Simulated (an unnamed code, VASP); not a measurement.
# Ti3Zn: VASP beside the unnamed code

One calculation is typed for both programs; each brings its own data sets and cutoff. How far apart do they land? The structure shown is the end of the VASP relaxation below.

Calculated with the unnamed code; plane waves, with VASP 6.6.1 beside it; single point at PBEsol and band structure at PBEsol.

### Step 1. The starting structure

The cell holds 12 atoms: 9 Ti and 3 Zn. Its edges and angles: a = 3.927 Å, b = 3.927 Å, c = 25.479 Å, α = 90.0°, β = 90.0°, γ = 90.0°. It derives from Ti3Zn. The (0 0 1) slab of Ti3Zn, cut from the database cell (so at first; earlier steps may have moved the atoms). Vacuum lies along c.

### Step 2. VASP: relaxation, PBEsol

This run makes the geometry at which the two programs are then compared.

Lines of VASP's logs that name or quote its potential files are left out.

File INCAR:

```
SYSTEM = Ti3Zn
PREC = Normal
ENCUT = 300
EDIFF = 1E-05
NELM = 120
ISMEAR = 1
SIGMA = 0.1
LREAL = .FALSE.
ALGO = Fast
GGA = PS
NBANDS = 78
LORBIT = 11
LWAVE = .FALSE.
LCHARG = .FALSE.
KPAR = 2
IBRION = 2
NSW = 40
ISIF = 2
EDIFFG = -0.03
POTIM = 0.4
MAXMIX = 40
IDIPOL = 3
LDIPOL = .TRUE.
DIPOL = 0.5 0.5 0.5
```

File POSCAR:

```
Ti3Zn
1.0
    3.9266523200      0.0000000000      0.0000000000
    0.0000000000      3.9266523200      0.0000000000
    0.0000000000      0.0000000000     25.4785026500
Ti Zn
9 3
Selective dynamics
Direct
    0.5000000000      0.0000000000      0.2943658100  F F F
    0.0000000000      0.5000000000      0.2943658100  F F F
    0.0000000000      0.0000000000      0.3766194800  F F F
    0.0000000000      0.5000000000      0.4588731600  F F F
    0.5000000000      0.0000000000      0.4588731600  F F F
    0.5000000000      0.5000000000      0.5411268400  T T T
    0.5000000000      0.0000000000      0.6233805200  T T T
    0.0000000000      0.5000000000      0.6233805200  T T T
    0.0000000000      0.0000000000      0.7056341900  T T T
    0.5000000000      0.5000000000      0.3766194800  F F F
    0.0000000000      0.0000000000      0.5411268400  T T T
    0.5000000000      0.5000000000      0.7056341900  T T T
```

File KPOINTS:

```
Automatic mesh
0
Gamma
5 5 1
0 0 0
```

PAW data sets: Ti_pv and Zn (PBE family, release 64).

Launch:

```console
mpirun -np 2 vasp_std
```

Numbers of over 12 decimals in the logs are rounded to 6 here.

Output:

```text
[banner, memory and clock lines left out]
running    2 mpi-ranks, on    1 nodes
 distrk:  each k-point on    1 cores,    2 groups
 distr:  one band on    1 cores,    1 groups

 POSCAR found type information on POSCAR TiZn
 POSCAR found :  2 types and      12 ions
|                                                                             |
|               ----> ADVICE to this user running VASP <----                  |
|                                                                             |
|     You enforced a specific xc type in the INCAR file but a different       |
|     [... a line on the potential file left out ...]
|     I HOPE YOU KNOW WHAT YOU ARE DOING!                                     |
|                                                                             |

 LDA part: xc-table for (Slater+PW92), standard interpolation
 POSCAR, INCAR and KPOINTS ok, starting setup
 FFT: planning ... GRIDC
 FFT: planning ... GRID_SOFT
 FFT: planning ... GRID
 WAVECAR not read
 entering main loop
       N       E                     dE             d eps       ncg     rms          rms(c)
DAV:   1     0.106899866402E+04    0.10690E+04   -0.51487E+04  1016   0.117E+03
DAV:   2    -0.881350566560E+01   -0.10778E+04   -0.10522E+04   936   0.440E+02
DAV:   3    -0.888845293073E+02   -0.80071E+02   -0.76361E+02  1232   0.125E+02
DAV:   4    -0.920397440572E+02   -0.31552E+01   -0.30883E+01  1224   0.226E+01
DAV:   5    -0.921205786981E+02   -0.80835E-01   -0.80559E-01  1304   0.345E+00    0.363E+01
RMM:   6    -0.120146630892E+03   -0.28026E+02   -0.20438E+02  1081   0.436E+01    0.311E+01
RMM:   7    -0.135258179480E+03   -0.15112E+02   -0.47164E+01   956   0.304E+01    0.315E+01
RMM:   8    -0.197014584876E+03   -0.61756E+02   -0.90769E+01  1102   0.310E+01    0.488E+01
RMM:   9    -0.854922357053E+02    0.11152E+03   -0.28038E+01  1021   0.200E+01    0.189E+01
RMM:  10    -0.793334687047E+02    0.61588E+01   -0.68230E+00   952   0.103E+01    0.108E+01
RMM:  11    -0.791432771831E+02    0.19019E+00   -0.43497E+00  1020   0.551E+00    0.100E+01
RMM:  12    -0.773373458698E+02    0.18059E+01   -0.14213E+00   992   0.432E+00    0.533E+00
RMM:  13    -0.770842527082E+02    0.25309E+00   -0.11628E+00  1047   0.300E+00    0.347E+00
RMM:  14    -0.771225679090E+02   -0.38315E-01   -0.11183E+00  1113   0.235E+00    0.363E+00
[...]
RMM:  26    -0.769192172951E+02   -0.78360E-04   -0.12503E-04   804   0.270E-02    0.134E-02
RMM:  27    -0.769193384421E+02   -0.12115E-03   -0.57264E-05   741   0.165E-02    0.173E-02
RMM:  28    -0.769194467793E+02   -0.10834E-03   -0.16428E-05   613   0.102E-02    0.185E-02
RMM:  29    -0.769195591402E+02   -0.11236E-03   -0.13712E-05   574   0.106E-02    0.759E-03
RMM:  30    -0.769196005817E+02   -0.41442E-04   -0.36590E-06   522   0.698E-03    0.407E-03
RMM:  31    -0.769196363145E+02   -0.35733E-04   -0.29627E-06   454   0.602E-03    0.579E-03
RMM:  32    -0.769196615772E+02   -0.25263E-04   -0.40467E-06   479   0.716E-03    0.100E-02
RMM:  33    -0.769196634574E+02   -0.18802E-05   -0.12189E-06   364   0.517E-03
   1 F= -.76919663E+02 E0= -.76914782E+02  d E =-.769197E+02
[... from here on, the cycles between the ionic steps are left out ...]
  10 F= -.77072728E+02 E0= -.77068600E+02  d E =-.933941E-02
  11 F= -.77091494E+02 E0= -.77087686E+02  d E =-.281053E-01
  12 F= -.77087768E+02 E0= -.77084917E+02  d E =-.243793E-01
  13 F= -.77097260E+02 E0= -.77094193E+02  d E =-.338719E-01
  14 F= -.77101226E+02 E0= -.77098289E+02  d E =-.396547E-02
  15 F= -.77101550E+02 E0= -.77098448E+02  d E =-.428965E-02
  16 F= -.77101554E+02 E0= -.77098420E+02  d E =-.429386E-02
 curvature:  -3.19 expect dE=-0.179E-02 dE for cont linesearch -0.548E-05
 trial: gam= 0.19767 g(F)=  0.563E-03 g(S)=  0.000E+00 ort =-0.995E-04 (trialstep = 0.375E+01)
 search vector abs. value=  0.748E-03
 bond charge predicted
       N       E                     dE             d eps       ncg     rms          rms(c)
DAV:   1    -0.770936110602E+02    0.79406E-02   -0.19938E+00   992   0.837E+00    0.439E-01
RMM:   2    -0.770997974674E+02   -0.61864E-02   -0.83150E-02   933   0.164E+00    0.291E-01
RMM:   3    -0.771016485334E+02   -0.18511E-02   -0.17894E-02   953   0.627E-01    0.106E-01
RMM:   4    -0.771020573238E+02   -0.40879E-03   -0.41724E-03  1035   0.280E-01    0.146E-01
RMM:   5    -0.771021722805E+02   -0.11496E-03   -0.86361E-04  1000   0.121E-01    0.861E-02
RMM:   6    -0.771022267937E+02   -0.54513E-04   -0.21845E-04   883   0.500E-02    0.627E-02
RMM:   7    -0.771022570640E+02   -0.30270E-04   -0.47783E-05   696   0.310E-02    0.268E-02
RMM:   8    -0.771022860228E+02   -0.28959E-04   -0.23009E-05   599   0.183E-02    0.253E-02
RMM:   9    -0.771022921894E+02   -0.61666E-05   -0.13028E-05   559   0.159E-02
  17 F= -.77102292E+02 E0= -.77098897E+02  d E =-.737891E-03
 trial-energy change:   -0.000738  1 .order   -0.000717   -0.002036    0.000603
 step:   2.8940(harm=  2.8940)  dis= 0.00548  next Energy=   -77.102340 (dE=-0.786E-03)
 reached required accuracy - stopping structural energy minimisation
```

Hardware: 2 MPI ranks of AMD EPYC 7R43 (Zen 3), shared host.

OUTCAR, selected parts (step 2):

```text
ion  position               nearest neighbor table
   1  0.500  0.000  0.294-   2 2.78   2 2.78   2 2.78   2 2.78  10 2.87  10 2.87   3 2.87   3 2.87

  LATTYP: Found a simple tetragonal cell.
 ALAT       =     3.9266523200
 C/A-ratio  =     6.4886067249

 Subroutine GETGRP returns: Found  8 space group operations
 (whereof  8 operations were pure point group operations)

The static configuration has the point symmetry C_4v.

 Found      6 irreducible k-points:

   k-points           NKPTS =      6   k-points in BZ     NKDIM =      6   number of bands    NBANDS=     78

   dimension x,y,z NGX =    18 NGY =   18 NGZ =  108
   dimension x,y,z NGXF=    36 NGYF=   36 NGZF=  216

   ENCUT  =  300.0 eV  22.05 Ry    4.70 a.u.   5.55  5.55 35.98*2*pi/ulx,y,z

   NELECT =     126.0000    total number of electrons

 k-points in reciprocal lattice and weights: Automatic mesh
   0.00000000  0.00000000  0.00000000       0.040
   0.20000000  0.00000000  0.00000000       0.160
   0.40000000  0.00000000  0.00000000       0.160
   0.20000000  0.20000000  0.00000000       0.160
   0.40000000  0.20000000  0.00000000       0.320
   0.40000000  0.40000000  0.00000000       0.160

 dipolmoment           0.000000      0.000000     -0.043515 electrons x Angstroem

 average (electrostatic) potential at core
       1 -56.0615       2 -56.0615       3 -55.8313       4 -55.7378       5 -55.7378
       6 -55.7966       7 -55.6875       8 -55.6875       9 -56.2186      10 -38.1220
      11 -38.1968      12 -38.1625

 E-fermi :   0.6391

 k-point     1 :       0.0000    0.0000    0.0000
  band No.  band energies     occupation
    ...
     59      -0.0766      2.00000
     60       0.2078      2.00000
     61       0.2078      2.00000
     62       0.3100      2.00003
     63       0.5816      1.81701
     64       0.7549     -0.06944
     65       1.1275     -0.00000
     66       1.2940     -0.00000
     67       1.2940     -0.00000
     68       1.5018     -0.00000
    ...

 k-point     2 :       0.2000    0.0000    0.0000
  band No.  band energies     occupation
    ...
     59       0.0229      2.00000
     60       0.1617      2.00000
     61       0.2348      2.00000
     62       0.3624      2.00065
     63       0.6655      0.56983
     64       0.7484     -0.06466
     65       1.0355     -0.00000
     66       1.1537     -0.00000
     67       1.2403     -0.00000
     68       1.2800     -0.00000
    ...

 k-point     3 :       0.4000    0.0000    0.0000
  band No.  band energies     occupation
    ...
     59       0.1181      2.00000
     60       0.1800      2.00000
     61       0.3292      2.00011
     62       0.4105      2.00572
     63       0.5652      1.94503
     64       0.7236     -0.00149
     65       1.0709     -0.00000
     66       1.1308     -0.00000
     67       1.2934     -0.00000
     68       1.4792     -0.00000
    ...

  Total       -5.8292931     -5.8292931     -3.8092917      0.0000000      0.0000000      0.0000000
  in kB      -23.7742965    -23.7742965    -15.5358854      0.0000000      0.0000000      0.0000000
  external PRESSURE =     -21.0281595 kB  Pullay stress =       0.0000000 kB

  energy-cutoff  :      300.00
  volume of cell :      392.84
      direct lattice vectors                 reciprocal lattice vectors
     3.926652320  0.000000000  0.000000000     0.254669861  0.000000000  0.000000000
     0.000000000  3.926652320  0.000000000     0.000000000  0.254669861  0.000000000
     0.000000000  0.000000000 25.478502650     0.000000000  0.000000000  0.039248774

 POSITION                                       TOTAL-FORCE (eV/Angst)
 -----------------------------------------------------------------------------------
      1.96333      0.00000      7.50000        -0.000000      0.000000      0.662638
      0.00000      1.96333      7.50000         0.000000      0.000000      0.662638
      0.00000      0.00000      9.59570        -0.000000      0.000000     -0.894951
      0.00000      1.96333     11.69140        -0.000000      0.000000     -0.096091
      1.96333      0.00000     11.69140        -0.000000     -0.000000     -0.096091
      1.96333      1.96333     13.67680        -0.000000     -0.000000     -0.017333
      1.96333      0.00000     15.76941        -0.000000      0.000000      0.005765
      0.00000      1.96333     15.76941        -0.000000      0.000000      0.005765
      0.00000      0.00000     17.72409         0.000000      0.000000     -0.016060
      1.96333      1.96333      9.59570        -0.000000      0.000000     -0.242749
      0.00000      0.00000     13.69941        -0.000000      0.000000      0.025988
      1.96333      1.96333     17.63053         0.000000      0.000000      0.000482
 -----------------------------------------------------------------------------------
    total drift:                                0.000000      0.000000      0.011211

  FREE ENERGIE OF THE ION-ELECTRON SYSTEM (eV)
  ---------------------------------------------------
  free  energy   TOTEN  =       -77.1022921894 eV

  energy  without entropy=      -77.0921076410  energy(sigma->0) =      -77.09889734

 reached required accuracy - stopping structural energy minimisation

 vacuum level on the upper side and lower side of the slab         3.977         4.476

 total charge
# of ion       s       p       d       tot
------------------------------------------
    1        0.319   6.133   2.074   8.526
    2        0.319   6.133   2.074   8.526
    3        0.319   6.225   2.052   8.595
    4        0.333   6.220   2.103   8.655
    5        0.333   6.220   2.103   8.655
    6        0.334   6.229   2.091   8.653
    7        0.336   6.236   2.112   8.684
    8        0.336   6.236   2.112   8.684
    9        0.305   6.164   2.019   8.488
   10        0.648   0.591   9.669  10.908
   11        0.659   0.622   9.666  10.946
   12        0.692   0.520   9.681  10.893
--------------------------------------------------
tot          4.933  57.529  47.754 110.216

[... 3 further parts left out ...]
```

The run keeps the 8 symmetry operations of its start, so it cannot find a distortion of lower symmetry.

(Part 1 of 3 ends here.)

[Lines on the potential files, build, host, timing and source positions are cut from VASP's logs without a mark.]

[Logs are printed without paths, hosts, clocks, repeated set-up lines and the standing remarks that a program may print on its own settings, such as how far it seeks lower states.]

[Hosts, paths, dates, database ids (printed as entryN), source tags and the programs' standing remarks are cut or masked in the printed files.]
